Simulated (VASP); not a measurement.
# Ti3Ag (Pm-3m) in VASP: single point with r2SCAN

Aim: the single point of Ti3Ag with r2SCAN.

All numbers are computed with VASP 6.6.1; they aren't measurements. Logs are shortened: lines on timing, memory, paths and dates and some standing lists are left out, and cuts for length are marked.

### 1 The cell of the first run

The structure is cubic, space group Pm-3m (No. 221). Conventional cell: a = 4.099 Å, b = 4.099 Å, c = 4.099 Å, α = 90.00°, β = 90.00°, γ = 90.00°. Ti (site symmetry 4/mmm) has 8 Ti at 2.90 Å and 4 Ag at 2.90 Å within 3.8 Å. Ag (site symmetry m-3m) has 12 Ti at 2.90 Å within 3.8 Å.

### 2 Single point, r2SCAN, collinear spin

POSCAR reads:

```
Ti3Ag
1.0
    4.0988070000      0.0000000000      0.0000000000
    0.0000000000      4.0988070000      0.0000000000
    0.0000000000      0.0000000000      4.0988070000
Ti Ag
3 1
Direct
    0.5000000000      0.5000000000      0.0000000000
    0.5000000000      0.0000000000      0.5000000000
    0.0000000000      0.5000000000      0.5000000000
    0.0000000000      0.0000000000      0.0000000000
```

INCAR.step1 reads:

```
PREC = Accurate
ENCUT = 550
ISMEAR = -1
SIGMA = 0.1
LREAL = False
LASPH = True
NELM = 200
ISPIN = 2
MAGMOM = 0.98 0.98 0.98 0.05
LMAXMIX = 4
NBANDS = 36
GGA = PE
ALGO = Normal
EDIFF = 1E-5
LWAVE = True
LCHARG = False
GGA_COMPAT = False
```

INCAR.step2 reads:

```
PREC = Accurate
ENCUT = 550
EDIFF = 1E-6
ISMEAR = -1
SIGMA = 0.1
LREAL = False
LASPH = True
NELM = 200
ALGO = Normal
ISIF = 2
LWAVE = False
LCHARG = False
ISPIN = 2
MAGMOM = 0.98 0.98 0.98 0.05
LORBIT = 11
LMAXMIX = 4
METAGGA = R2SCAN
LMIXTAU = True
NBANDS = 36
ISTART = 1
GGA_COMPAT = False
```

KPOINTS reads:

```
regular mesh
0
Gamma
  6 6 6
```

Potentials or basis: VASP PAW PBE potentials, release 64 (Ti_sv, Ag).

The run is started by

```console
cat potpaw_PBE.64/Ti_sv/POTCAR potpaw_PBE.64/Ag/POTCAR > POTCAR
cp INCAR.step1 INCAR
mpirun -np 1 vasp_std > vasp.out
cp INCAR.step2 INCAR
mpirun -np 1 vasp_std > vasp.out
```

OUTCAR:

```text
PREC = Accurate
   ENCUT = 550
   EDIFF = 1E-6
   ISMEAR = -1
   LREAL = False
   LASPH = True
   NELM = 200
   ISIF = 2
   ISPIN = 2
   LORBIT = 11
   METAGGA = R2SCAN
   ISTART = 1

 ion  position               nearest neighbor table
   1  0.500  0.500  0.000-   2 2.90   3 2.90   4 2.90   2 2.90   3 2.90   2 2.90   4 2.90   2 2.90
                             3 2.90   4 2.90   3 2.90   4 2.90
   2  0.500  0.000  0.500-   1 2.90   3 2.90   4 2.90   1 2.90   4 2.90   1 2.90   3 2.90   1 2.90
                             3 2.90   4 2.90   4 2.90   3 2.90
   3  0.000  0.500  0.500-   1 2.90   2 2.90   4 2.90   1 2.90   4 2.90   2 2.90   4 2.90   4 2.90
                             1 2.90   2 2.90   1 2.90   2 2.90
   4  0.000  0.000  0.000-   1 2.90   2 2.90   3 2.90   2 2.90   3 2.90   1 2.90   3 2.90   3 2.90
                             1 2.90   2 2.90   2 2.90   1 2.90

  LATTYP: Found a simple cubic cell.
 ALAT       =     4.0988070000

  Lattice vectors:

 A1 = (   4.0988070000,   0.0000000000,   0.0000000000)
 A2 = (   0.0000000000,   4.0988070000,   0.0000000000)
 A3 = (   0.0000000000,   0.0000000000,   4.0988070000)

Analysis of symmetry for initial positions (statically):
=====================================================================
 Subroutine PRICEL returns:
 Original cell was already a primitive cell.

 Routine SETGRP: Setting up the symmetry group for a
 simple cubic supercell.

 Subroutine GETGRP returns: Found 48 space group operations
 (whereof 48 operations were pure point group operations)
 out of a pool of 48 trial point group operations.

The static configuration has the point symmetry O_h .

Analysis of symmetry for dynamics (positions and initial velocities):
=====================================================================
 Subroutine PRICEL returns:
 Original cell was already a primitive cell.

 Routine SETGRP: Setting up the symmetry group for a
 simple cubic supercell.

 Subroutine GETGRP returns: Found 48 space group operations
 (whereof 48 operations were pure point group operations)
 out of a pool of 48 trial point group operations.

The dynamic configuration has the point symmetry O_h .

Analysis of structural, dynamic, and magnetic symmetry:
=====================================================================
 Subroutine PRICEL returns:
 Original cell was already a primitive cell.

 Routine SETGRP: Setting up the symmetry group for a
 simple cubic supercell.

 Subroutine GETGRP returns: Found 48 space group operations
 (whereof 48 operations were pure point group operations)
[... 128 lines left out ...]
   AEXX    =    0.0000 exact exchange contribution
   IVDW    =     0    specifies the selected vdW correction
   LEPSILON=     F    determine dielectric tensor
   LRPA    =     F    only Hartree local field effects (RPA)
 spin polarized calculation
  energy-cutoff  :      550.00
  volume of cell :       68.86
 maximum number of plane-waves:      2040
 NGX is ok and might be reduce to    32
   NGX = 15   NGY = 15   NGZ = 15

 number of electron      47.0000015 magnetization       0.0131657

 Free energy of the ion-electron system (eV)
  ---------------------------------------------------
  ext. energy  EPLUGINS =         0.00000000
  ---------------------------------------------------
  free energy    TOTEN  =       -59.86072198 eV

  energy without entropy =      -59.65971758  energy(sigma->0) =      -59.76021978

 E-fermi :   8.3937     XC(G=0): -12.6657

 val. band max:        8.3883302011   @ k =   0.3333   0.3333   0.3333
 cond. band min:       8.3965116132   @ k =   0.0000   0.0000   0.0000
 fundamental gap:      0.0081814121
 Fermi energy:         8.3936832012

 spin component 1

 k-point     1 :       0.0000    0.0000    0.0000
  band No.  band energies     occupation
      1     -50.7694      1.00000
      2     -50.6387      1.00000
      3     -50.6387      1.00000
      4     -26.1435      1.00000
      5     -26.1435      1.00000
      6     -26.1435      1.00000
[... 749 lines left out ...]
     34      12.0849      0.00000
     35      12.0849      0.00000
 Fermi energy:         8.3936832012

 spin component 2

 k-point     1 :       0.0000    0.0000    0.0000
  band No.  band energies     occupation
      1     -50.7657      1.00000
      2     -50.6351      1.00000
      3     -50.6351      1.00000
      4     -26.1397      1.00000
      5     -26.1397      1.00000
      6     -26.1397      1.00000
[... 749 lines left out ...]
     34      12.0902      0.00000
     35      12.0902      0.00000
 [bands above 35 left out]

------------------------ aborting loop because EDIFF is reached ----------------------------------------

  FORCE on cell =-STRESS in cart. coord.  units (eV):
  Direction    XX          YY          ZZ          XY          YZ          ZX
  --------------------------------------------------------------------------------------
  -------------------------------------------------------------------------------------
  Total       -0.5150646     -0.5150646     -0.5150646     -0.0000000      0.0000000      0.0000000
  in kB      -11.9839477    -11.9839477    -11.9839477     -0.0000000      0.0000000      0.0000000
  external PRESSURE =     -11.9839477 kB  Pullay stress =       0.0000000 kB

 VOLUME and BASIS-vectors are now :
 -----------------------------------------------------------------------------
  energy-cutoff  :      550.00
  volume of cell :       68.86
      direct lattice vectors                 reciprocal lattice vectors
     4.098807000  0.000000000  0.000000000     0.243973429  0.000000000  0.000000000
     0.000000000  4.098807000  0.000000000     0.000000000  0.243973429  0.000000000
     0.000000000  0.000000000  4.098807000     0.000000000  0.000000000  0.243973429

 POSITION                                       TOTAL-FORCE (eV/Angst)
 -----------------------------------------------------------------------------------
      2.04940      2.04940      0.00000         0.000000      0.000000      0.000000
      2.04940      0.00000      2.04940         0.000000      0.000000      0.000000
      0.00000      2.04940      2.04940         0.000000      0.000000      0.000000
      0.00000      0.00000      0.00000         0.000000      0.000000      0.000000
 -----------------------------------------------------------------------------------
    total drift:                                0.000000     -0.000000     -0.000000

  FREE ENERGIE OF THE ION-ELECTRON SYSTEM (eV)
  ---------------------------------------------------
  free  energy   TOTEN  =       -59.8607219818 eV

  energy  without entropy=      -59.6597175838  energy(sigma->0) =      -59.76021978

 total charge

# of ion       s       p       d       tot
------------------------------------------
    1        2.225   6.119   1.831  10.176
    2        2.225   6.119   1.831  10.176
    3        2.225   6.119   1.831  10.176
    4        0.586   0.561   8.947  10.095
--------------------------------------------------
tot          7.261  18.919  14.441  40.621

 magnetization (x)

# of ion       s       p       d       tot
------------------------------------------
    1        0.000   0.000   0.003   0.003
    2        0.000   0.000   0.003   0.003
    3        0.000   0.000   0.003   0.003
    4       -0.000  -0.000   0.001   0.000
--------------------------------------------------
tot          0.000   0.000   0.010   0.011
```

It took 6.7 min on 1 thread of Oxide Virtual Turin-like, shared host; peak memory 0.23 GiB.

What came out:

| Property | Result |
| --- | --- |
| Free energy | -59.8607 eV |
| Pressure | -1.2 GPa |
| Net moment | 0.01 μB per cell |
| Valence electrons inside the program's atomic spheres | Ti 10.18; Ag 10.10 |

Levels at points of the mesh, in eV from the Fermi level:
Spin up:
```tsv
k point	band 22	band 23	band 24	band 25	band 26	band 27
(0.00, 0.00, 0.00)	-0.56	0.00	0.00	2.35	2.35	2.35
(0.50, 0.00, 0.00)	-0.69	-0.64	0.79	0.79	0.94	1.26
(0.50, 0.50, 0.00)	-0.73	-0.41	-0.02	-0.02	1.07	1.07
(0.50, 0.50, 0.50)	-0.02	-0.02	-0.02	0.53	0.84	0.84
```
Spin down:
| k point | band 22 | band 23 | band 24 | band 25 | band 26 | band 27 |
| --- | --- | --- | --- | --- | --- | --- |
| (0.00, 0.00, 0.00) | -0.56 | 0.01 | 0.01 | 2.36 | 2.36 | 2.36 |
| (0.50, 0.00, 0.00) | -0.69 | -0.64 | 0.79 | 0.79 | 0.95 | 1.27 |
| (0.50, 0.50, 0.00) | -0.73 | -0.40 | -0.02 | -0.02 | 1.07 | 1.07 |
| (0.50, 0.50, 0.50) | -0.02 | -0.02 | -0.02 | 0.53 | 0.84 | 0.84 |

Caveat: the PAW data sets were made with another functional, which shifts forces and pressure a little.
